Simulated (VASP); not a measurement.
# Ac (Fm-3m) in VASP: a series of runs

One crystal, Ac, is run at these levels: PBE, RPBE, RPBE+D3+U, r2SCAN+U; tasks: single point, relaxation of cell and atoms.

Program: VASP 6.6.1. These are calculated values, not measurements. Logs are shortened: lines on timing, memory, paths and dates and some standing lists are left out, and cuts for length are marked.

## 1. Starting point

Symmetry: Fm-3m, No. 225, cubic system. Conventional cell: a = 5.311 Å, b = 5.311 Å, c = 5.311 Å, α = 90.00°, β = 90.00°, γ = 90.00°. Ac (site symmetry m-3m) is surrounded by 12 Ac at 3.76 Å.

## 2. Single point, PBE

File run.py:

```python
from ase.calculators.vasp import Vasp
from ase.dft.bandgap import bandgap
from ase.io import read

atoms = read('Ac.cif', primitive_cell=True, subtrans_included=False)
calc = Vasp(
    directory='calc',
    xc='pbe',
    pp='PBE',
    setups='recommended',
    prec='Accurate',
    encut=520,
    ediff=1e-06,
    ismear=0,
    sigma=0.05,
    lreal=False,
    lasph=True,
    nelm=100,
    algo='Normal',
    isif=2,
    lwave=False,
    lcharg=False,
    kpts=[9, 9, 9],
    gamma=True,
)
atoms.calc = calc

print('energy (eV):', atoms.get_potential_energy())
print('free energy (eV):', atoms.get_potential_energy(force_consistent=True))
print('forces (eV/A):')
print(atoms.get_forces())
print('stress (eV/A^3, Voigt):', atoms.get_stress())
print('Fermi level (eV):', calc.get_fermi_level())
gap, top, bottom = bandgap(calc)
print('band gap (eV):', gap, 'from (spin, k, band)', top, 'to', bottom)
```

File Ac.cif:

```cif
data_Ac
_cell_length_a 5.31100000
_cell_length_b 5.31100000
_cell_length_c 5.31100000
_cell_angle_alpha 90.00000000
_cell_angle_beta 90.00000000
_cell_angle_gamma 90.00000000
_space_group_name_H-M_alt 'Fm-3m'
_space_group_name_Hall '-F 4 2 3'
_space_group_IT_number 225
loop_
_space_group_symop_operation_xyz
'x,y,z'
'-x,-y,-z'
'-y,x,z'
'y,-x,-z'
'-x,-y,z'
'x,y,-z'
'y,-x,z'
'-y,x,-z'
'x,-y,-z'
'-x,y,z'
'-y,-x,-z'
'y,x,z'
'-x,y,-z'
'x,-y,z'
'y,x,-z'
'-y,-x,z'
'z,x,y'
'-z,-x,-y'
'z,-y,x'
'-z,y,-x'
'z,-x,-y'
'-z,x,y'
'z,y,-x'
'-z,-y,x'
'-z,x,-y'
'z,-x,y'
'-z,-y,-x'
'z,y,x'
'-z,-x,y'
'z,x,-y'
'-z,y,x'
'z,-y,-x'
'y,z,x'
'-y,-z,-x'
'x,z,-y'
'-x,-z,y'
'-y,z,-x'
'y,-z,x'
'-x,z,y'
'x,-z,-y'
'-y,-z,x'
'y,z,-x'
'-x,-z,-y'
'x,z,y'
'y,-z,-x'
'-y,z,x'
'x,-z,y'
'-x,z,-y'
'x,y+1/2,z+1/2'
'-x,-y+1/2,-z+1/2'
'-y,x+1/2,z+1/2'
[... 62 lines left out ...]
'-z+1/2,-x,-y+1/2'
'z+1/2,-y,x+1/2'
'-z+1/2,y,-x+1/2'
'z+1/2,-x,-y+1/2'
'-z+1/2,x,y+1/2'
'z+1/2,y,-x+1/2'
'-z+1/2,-y,x+1/2'
'-z+1/2,x,-y+1/2'
'z+1/2,-x,y+1/2'
'-z+1/2,-y,-x+1/2'
'z+1/2,y,x+1/2'
'-z+1/2,-x,y+1/2'
'z+1/2,x,-y+1/2'
'-z+1/2,y,x+1/2'
'z+1/2,-y,-x+1/2'
'y+1/2,z,x+1/2'
'-y+1/2,-z,-x+1/2'
'x+1/2,z,-y+1/2'
'-x+1/2,-z,y+1/2'
'-y+1/2,z,-x+1/2'
'y+1/2,-z,x+1/2'
'-x+1/2,z,y+1/2'
'x+1/2,-z,-y+1/2'
'-y+1/2,-z,x+1/2'
'y+1/2,z,-x+1/2'
'-x+1/2,-z,-y+1/2'
'x+1/2,z,y+1/2'
'y+1/2,-z,-x+1/2'
'-y+1/2,z,x+1/2'
'x+1/2,-z,y+1/2'
'-x+1/2,z,-y+1/2'
'x+1/2,y+1/2,z'
'-x+1/2,-y+1/2,-z'
'-y+1/2,x+1/2,z'
'y+1/2,-x+1/2,-z'
'-x+1/2,-y+1/2,z'
'x+1/2,y+1/2,-z'
'y+1/2,-x+1/2,z'
'-y+1/2,x+1/2,-z'
'x+1/2,-y+1/2,-z'
'-x+1/2,y+1/2,z'
'-y+1/2,-x+1/2,-z'
'y+1/2,x+1/2,z'
'-x+1/2,y+1/2,-z'
'x+1/2,-y+1/2,z'
'y+1/2,x+1/2,-z'
'-y+1/2,-x+1/2,z'
'z+1/2,x+1/2,y'
'-z+1/2,-x+1/2,-y'
'z+1/2,-y+1/2,x'
'-z+1/2,y+1/2,-x'
'z+1/2,-x+1/2,-y'
'-z+1/2,x+1/2,y'
'z+1/2,y+1/2,-x'
'-z+1/2,-y+1/2,x'
'-z+1/2,x+1/2,-y'
'z+1/2,-x+1/2,y'
'-z+1/2,-y+1/2,-x'
'z+1/2,y+1/2,x'
'-z+1/2,-x+1/2,y'
'z+1/2,x+1/2,-y'
'-z+1/2,y+1/2,x'
'z+1/2,-y+1/2,-x'
'y+1/2,z+1/2,x'
'-y+1/2,-z+1/2,-x'
'x+1/2,z+1/2,-y'
'-x+1/2,-z+1/2,y'
'-y+1/2,z+1/2,-x'
'y+1/2,-z+1/2,x'
'-x+1/2,z+1/2,y'
'x+1/2,-z+1/2,-y'
'-y+1/2,-z+1/2,x'
'y+1/2,z+1/2,-x'
'-x+1/2,-z+1/2,-y'
'x+1/2,z+1/2,y'
'y+1/2,-z+1/2,-x'
'-y+1/2,z+1/2,x'
'x+1/2,-z+1/2,y'
'-x+1/2,z+1/2,-y'
loop_
_atom_site_label
_atom_site_type_symbol
_atom_site_symmetry_multiplicity
_atom_site_Wyckoff_symbol
_atom_site_fract_x
_atom_site_fract_y
_atom_site_fract_z
_atom_site_occupancy
Ac1 Ac 4 a 0.0000000000 0.0000000000 0.0000000000 1
```

Potentials or basis: VASP PAW PBE potentials, release 64 (Ac).

The run is started by

```bash
> python run.py
```

Output:

```text
energy (eV): -3.90530121
free energy (eV): -3.90655873
forces (eV/A):
[[ 0.  0. -0.]]
stress (eV/A^3, Voigt): [-0.03867281 -0.03867281 -0.03867281 -0.         -0.         -0.        ]
Fermi level (eV): 7.67313989
band gap (eV): 0.0 from (spin, k, band) (None, None, None) to (None, None, None)
```

OUTCAR:

```text
ENCUT = 520.000000
   EDIFF = 1.00e-06
   GGA = PE
   PREC = Accurate
   ISIF = 2
   ISMEAR = 0
   NELM = 100
   LASPH = .TRUE.
   LREAL = .FALSE.

 ion  position               nearest neighbor table
   1  0.000  0.000  0.000-

  LATTYP: Found a face centered cubic cell.
 ALAT       =     5.3110000000

  Lattice vectors:

 A1 = (   0.0000000000,   2.6555000000,   2.6555000000)
 A2 = (   2.6555000000,   0.0000000000,   2.6555000000)
 A3 = (   2.6555000000,   2.6555000000,   0.0000000000)

Analysis of symmetry for initial positions (statically):
=====================================================================
 Subroutine PRICEL returns:
 Original cell was already a primitive cell.

 Routine SETGRP: Setting up the symmetry group for a
 face centered cubic supercell.

 Subroutine GETGRP returns: Found 48 space group operations
 (whereof 48 operations were pure point group operations)
 out of a pool of 48 trial point group operations.

The static configuration has the point symmetry O_h .

Analysis of symmetry for dynamics (positions and initial velocities):
=====================================================================
 Subroutine PRICEL returns:
 Original cell was already a primitive cell.

 Routine SETGRP: Setting up the symmetry group for a
 face centered cubic supercell.

 Subroutine GETGRP returns: Found 48 space group operations
 (whereof 48 operations were pure point group operations)
 out of a pool of 48 trial point group operations.

The dynamic configuration has the point symmetry O_h .

 Subroutine INISYM returns: Found 48 space group operations
 (whereof 48 operations are pure point group operations),
 and found     1 'primitive' translations

----------------------------------------------------------------------------------------

                                     Primitive cell

  volume of cell :      37.4515

  direct lattice vectors                    reciprocal lattice vectors
     0.000000000  2.655500000  2.655500000    -0.188288458  0.188288458  0.188288458
     2.655500000  0.000000000  2.655500000     0.188288458 -0.188288458  0.188288458
     2.655500000  2.655500000  0.000000000     0.188288458  0.188288458 -0.188288458

  length of vectors
     3.755444115  3.755444115  3.755444115     0.326125176  0.326125176  0.326125176

  position of ions in fractional coordinates (direct lattice)
[... 81 lines left out ...]
   ISPIN  =      1    spin polarized calculation?
   LNONCOLLINEAR =      F non collinear calculations
   LSORBIT =      F    spin-orbit coupling
   LASPH  =      T    aspherical Exc in radial PAW
   ENCUT  =  520.0 eV  38.22 Ry    6.18 a.u.   6.98  6.98  6.98*2*pi/ulx,y,z
   NELM   =    100;   NELMIN=  2; NELMDL= -5     # of ELM steps
   EDIFF  = 0.1E-05   stopping-criterion for ELM
   LREAL  =      F    real-space projection
[... 7 lines left out ...]
   TEBEG  =    0.0;   TEEND  =   0.0 temperature during run
   PSTRESS=    0.0 pullay stress
   NELECT =      11.0000    total number of electrons
   NUPDOWN=      -1.0000    fix difference up-down
   EMIN   =  10.00;   EMAX   =-10.00  energy-range for DOS
   EFERMI =   0.00;   METHOD = LEGACY
   ISMEAR =     0;   SIGMA  =   0.05  broadening in eV -4-tet -1-fermi 0-gaus
   EFERMI_NEDOS =   21; number of points for ismear=-14 and -15
   IALGO  =     38    algorithm
   IMIX   =      4    mixing-type and parameters
     AMIX     =   0.40;   BMIX     =  1.00
     AMIX_MAG =   1.60;   BMIX_MAG =  1.00
  volume/ion in A,a.u.               =      37.45       252.74
  Fermi-wavevector in a.u.,A,eV,Ry     =   1.088218  2.056435 16.112283  1.184219
  Thomas-Fermi vector in A             =   2.224395
   LORBIT       =      0    0 simple, 1 ext, 2 COOP (PROOUT), +10 PAW based schemes
   GGA     = PE    functional components
   LHFCALC =     F    Hartree Fock is set to
   AEXX    =    0.0000 exact exchange contribution
   IVDW    =     0    specifies the selected vdW correction
   LEPSILON=     F    determine dielectric tensor
   LRPA    =     F    only Hartree local field effects (RPA)
 non-spin polarized calculation
 Gauss-broadening in eV      SIGMA  =   0.05
  energy-cutoff  :      520.00
  volume of cell :       37.45
 maximum number of plane-waves:      1022
   NGX = 13   NGY = 13   NGZ = 13

 number of electron      11.0000001 magnetization

 Free energy of the ion-electron system (eV)
  ---------------------------------------------------
  ext. energy  EPLUGINS =         0.00000000
  ---------------------------------------------------
  free energy    TOTEN  =        -3.90655873 eV

  energy without entropy =       -3.90404370  energy(sigma->0) =       -3.90530121

 E-fermi :   7.6731     XC(G=0): -10.1783

 val. band max:        7.5569652304   @ k =  -0.4444   0.2222   0.1111
 cond. band min:       7.6899805830   @ k =  -0.3333   0.3333   0.1111
 fundamental gap:      0.1330153526
 Fermi energy:         7.6731398902

 k-point     1 :       0.0000    0.0000    0.0000
  band No.  band energies     occupation
      1     -27.6731      2.00000
      2      -6.4365      2.00000
      3      -6.4365      2.00000
      4      -6.4365      2.00000
      5       3.3885      2.00000
      6       9.3613      0.00000
      7       9.3613      0.00000
      8       9.3613      0.00000
      9      10.1018      0.00000
[... 397 lines left out ...]
 k-point    35 :      -0.3333    0.4444    0.2222
  band No.  band energies     occupation
      1     -27.4146      2.00000
      2      -8.0178      2.00000
      3      -7.7508      2.00000
      4      -7.2203      2.00000
      5       6.7492      2.00000
      6       7.9109      0.00000
      7       8.4331      0.00000
      8       9.9310      0.00000
      9      12.2302      0.00000

------------------------ aborting loop because EDIFF is reached ----------------------------------------

  FORCE on cell =-STRESS in cart. coord.  units (eV):
  Direction    XX          YY          ZZ          XY          YZ          ZX
  --------------------------------------------------------------------------------------
  -------------------------------------------------------------------------------------
  Total        1.4483531      1.4483531      1.4483531      0.0000000      0.0000000      0.0000000
  in kB       61.9606709     61.9606709     61.9606709      0.0000000      0.0000000      0.0000000
  external PRESSURE =      61.9606709 kB  Pullay stress =       0.0000000 kB

 VOLUME and BASIS-vectors are now :
 -----------------------------------------------------------------------------
  energy-cutoff  :      520.00
  volume of cell :       37.45
      direct lattice vectors                 reciprocal lattice vectors
     0.000000000  2.655500000  2.655500000    -0.188288458  0.188288458  0.188288458
     2.655500000  0.000000000  2.655500000     0.188288458 -0.188288458  0.188288458
     2.655500000  2.655500000  0.000000000     0.188288458  0.188288458 -0.188288458

 POSITION                                       TOTAL-FORCE (eV/Angst)
 -----------------------------------------------------------------------------------
      0.00000      0.00000      0.00000         0.000000      0.000000     -0.000000
 -----------------------------------------------------------------------------------
    total drift:                                0.000000      0.000000      0.000000

  FREE ENERGIE OF THE ION-ELECTRON SYSTEM (eV)
  ---------------------------------------------------
  free  energy   TOTEN  =        -3.9065587311 eV

  energy  without entropy=       -3.9040436975  energy(sigma->0) =       -3.90530121
```

INCAR:

```text
ENCUT = 520.000000
SIGMA = 0.050000
EDIFF = 1.00e-06
ALGO = Normal
GGA = PE
PREC = Accurate
ISIF = 2
ISMEAR = 0
NELM = 100
LASPH = .TRUE.
LCHARG = .FALSE.
LWAVE = .FALSE.
LREAL = .FALSE.
```

It took 15 s on 1 thread of Intel Xeon Platinum 8488C (Sapphire Rapids), shared host; peak memory 0.17 GiB.

What came out:

```
Free energy            : -3.9066 eV
Pressure               : 6.2 GPa
Band gap on the k mesh : none (metal or under the smearing width)
```

Caveat: spin-orbit coupling is left out, which moves the levels of the heavy elements.

## 3. Single point, RPBE

File INCAR:

```
PREC     = Accurate       # precision mode
ENCUT    = 500            # plane-wave cutoff, eV
EDIFF    = 1E-6           # SCF threshold, eV
ISMEAR   = 0              # smearing method
SIGMA    = 0.02           # smearing width, eV
LREAL    = False          # projectors in reciprocal space
LASPH    = True           # aspherical terms in the spheres
NELM     = 100            # most SCF steps
ALGO     = Normal         # electronic algorithm
ISIF     = 2              # what is computed and relaxed
LWAVE    = False          # write WAVECAR
LCHARG   = False          # write CHGCAR
GGA      = RP             # functional
NBANDS   = 12             # bands
```

File KPOINTS:

```
regular mesh
0
Gamma
  9 9 9
```

File POSCAR:

```
Ac
1.0
    0.0000000000      2.6555000000      2.6555000000
    2.6555000000      0.0000000000      2.6555000000
    2.6555000000      2.6555000000      0.0000000000
Ac
1
Direct
    0.0000000000      0.0000000000      0.0000000000
```

Potentials or basis: VASP PAW PBE potentials, release 64 (Ac).

The run is started by

```bash
> cat potpaw_PBE.64/Ac/POTCAR > POTCAR
> mpirun -np 1 vasp_std > vasp.out
```

Run time: 20 s. Hardware: 1 thread of Intel Xeon Platinum 8375C at 2.90GHz (Ice Lake), shared host; peak memory 0.17 GiB.

The run converged. Its results:

```yaml
Free_energy: -3.5074 eV
Pressure: 7.4 GPa
Band_gap_on_the_k_mesh: none (metal or under the smearing width)
```

Levels at points of the mesh, in eV from the Fermi level:
| k point | band 3 | band 4 | band 5 | band 6 | band 7 | band 8 |
| --- | --- | --- | --- | --- | --- | --- |
| (0.00, 0.00, 0.00) | -14.14 | -14.14 | -4.29 | 1.69 | 1.69 | 1.69 |

Caveat: the PAW data sets were made with another functional, which shifts forces and pressure a little; spin-orbit coupling is left out, which moves the levels of the heavy elements.

## 4. Single point, RPBE

run.py, as its differences from that of step 2:

```diff
@@ -1,20 +1,25 @@
+from ase import Atoms
 from ase.calculators.vasp import Vasp
 from ase.dft.bandgap import bandgap
-from ase.io import read
 
-atoms = read('Ac.cif', primitive_cell=True, subtrans_included=False)
+atoms = Atoms(
+    ['Ac'],
+    cell=[[0.0, 2.6555, 2.6555], [2.6555, 0.0, 2.6555], [2.6555, 2.6555, 0.0]],
+    scaled_positions=[[0.0, 0.0, 0.0]],
+    pbc=True,
+)
 calc = Vasp(
     directory='calc',
-    xc='pbe',
+    xc='rpbe',
     pp='PBE',
-    setups='recommended',
+    setups='minimal',
     prec='Accurate',
-    encut=520,
+    encut=500,
     ediff=1e-06,
     ismear=0,
-    sigma=0.05,
+    sigma=0.02,
     lreal=False,
     lasph=True,
-    nelm=100,
-    algo='Normal',
+    nelm=60,
+    algo='Fast',
     isif=2,
```

The run is started by

```bash
> python run.py
```

Wall time 47 s (1 thread of Intel Xeon Platinum 8375C at 2.90GHz (Ice Lake), shared host); peak memory 0.16 GiB.

It converged, with:

```yaml
Free_energy: -3.5074 eV
Pressure: 7.4 GPa
Band_gap_on_the_k_mesh: none (metal or under the smearing width)
```

Levels at points of the mesh, in eV from the Fermi level:
```csv
k point,band 3,band 4,band 5,band 6,band 7,band 8
"(0.00, 0.00, 0.00)",-14.14,-14.14,-4.29,1.69,1.69,1.69
```

Caveat: the PAW data sets were made with another functional, which shifts forces and pressure a little; spin-orbit coupling is left out, which moves the levels of the heavy elements.

## 5. Relaxation of cell and atoms, RPBE+D3+U (cell strained at random at fixed volume)

File INCAR:

```
ALGO     = Normal         # electronic algorithm
AMIX     = 0.2          
AMIX_MAG = 0.8          
BMIX     = 1E-4         
BMIX_MAG = 1E-4         
EDIFF    = 1E-6           # SCF threshold, eV
EDIFFG   = -0.005         # ionic threshold
ENCUT    = 600            # plane-wave cutoff, eV
GGA      = RP             # functional
IBRION   = 2              # ionic algorithm
ISIF     = 3              # what is computed and relaxed
ISMEAR   = 1              # smearing method
IVDW     = 11             # dispersion correction
LASPH    = T              # aspherical terms in the spheres
LCHARG   = F              # write CHGCAR
LDAU     = T              # DFT+U
LDAUJ    = 0            
LDAUL    = 3              # shell
LDAUPRINT= 1            
LDAUTYPE = 2            
LDAUU    = 7              # U, eV
LMAXMIX  = 6              # l up to which the mixer works
LREAL    = F              # projectors in reciprocal space
LWAVE    = F              # write WAVECAR
NELM     = 80             # most SCF steps
NSW      = 60             # ionic steps
POTIM    = 0.1            # step
PREC     = Accurate       # precision mode
SIGMA    = 0.1            # smearing width, eV
```

File KPOINTS:

```
k-points
0
Gamma
  9 9 9
```

File POSCAR:

```
Ac
1.0
    0.0065440000      2.6129810000      2.5567020000
    2.7320340000     -0.0651050000      2.6283510000
    2.6877050000      2.6403000000     -0.0207750000
Ac
1
Direct
    0.0000000000      0.0000000000      0.0000000000
```

The run is started by

```bash
> cat potpaw_PBE.64/Ac/POTCAR > POTCAR
> mpirun -np 1 vasp_std > vasp.out
```

Run time: 19 min. Hardware: 1 thread of AMD EPYC 7R13 (Zen 3), shared host; peak memory 0.36 GiB.

Results (log left out):

- Free energy: -4.0137 eV
- Relaxed volume: 47.20 Å³/atom
- Relaxed cell: a = 4.055 Å, b = 4.056 Å, c = 4.059 Å, α = 59.96°, β = 59.98°, γ = 60.05°
- Space group after relaxing (to 0.05 Å): Fm-3m (No. 225)
- Energy gained by relaxing: 203.6 meV/atom
- Ionic steps: 13
- Pressure after relaxing: 0.0 GPa
- Band gap on the k mesh: none (metal or under the smearing width)
- Dispersion energy per atom: -0.368 eV

The path:
```
step  energy change (eV)  largest force (eV/Å)  pressure (GPa)  volume (Å³)
   1              0.0000                0.0000            7.52        37.45
   2             -0.0798                0.0000            5.43        39.39
   3             -0.1972                0.0000            0.84        45.60
   4             -0.2019                0.0000            0.12        47.12
   5             -0.2019                0.0000           -0.14        47.53
   6             -0.2024                0.0000           -0.12        47.50
   7             -0.2032                0.0000           -0.08        47.43
   8             -0.2025                0.0000           -0.01        47.26
   9             -0.2034                0.0000           -0.07        47.38
  10             -0.2035                0.0000           -0.02        47.29
  11             -0.2036                0.0000            0.04        47.16
  12             -0.2036                0.0000            0.06        47.12
  13             -0.2036                0.0000            0.00        47.20
```

Final structure:
```
Ac
1.0
     0.00016    2.86910    2.86573
     2.87060   -0.00004    2.86515
     2.87036    2.86933    0.00012
Ac
1
Direct
  0.00000 0.00000 0.00000
```

Levels at points of the mesh, in eV from the Fermi level:
| k point | band 1 | band 2 | band 3 | band 4 | band 5 | band 6 | band 7 | band 8 | band 9 |
| --- | --- | --- | --- | --- | --- | --- | --- | --- | --- |
| (0.00, 0.00, 0.00) | -35.79 | -14.98 | -14.98 | -14.98 | -4.24 | 1.42 | 1.42 | 1.43 | 3.82 |

Eigenvalues of the final occupation matrices:
| site | spin | trace | eigenvalues |
| --- | --- | --- | --- |
| site 1 f | 1 | 0.01 | 0.00 0.00 0.00 0.00 0.00 0.00 0.00 |
| site 1 f | 2 | 0.01 | 0.00 0.00 0.00 0.00 0.00 0.00 0.00 |

Caveat: the PAW data sets were made with another functional, which shifts forces and pressure a little; spin-orbit coupling is left out, which moves the levels of the heavy elements; U without spin polarisation on a metal has little footing; pairwise dispersion overbinds metals, which lowers pressure and volume; the U is typed as a test and isn't derived for this compound.

[end of part 1 of 2]
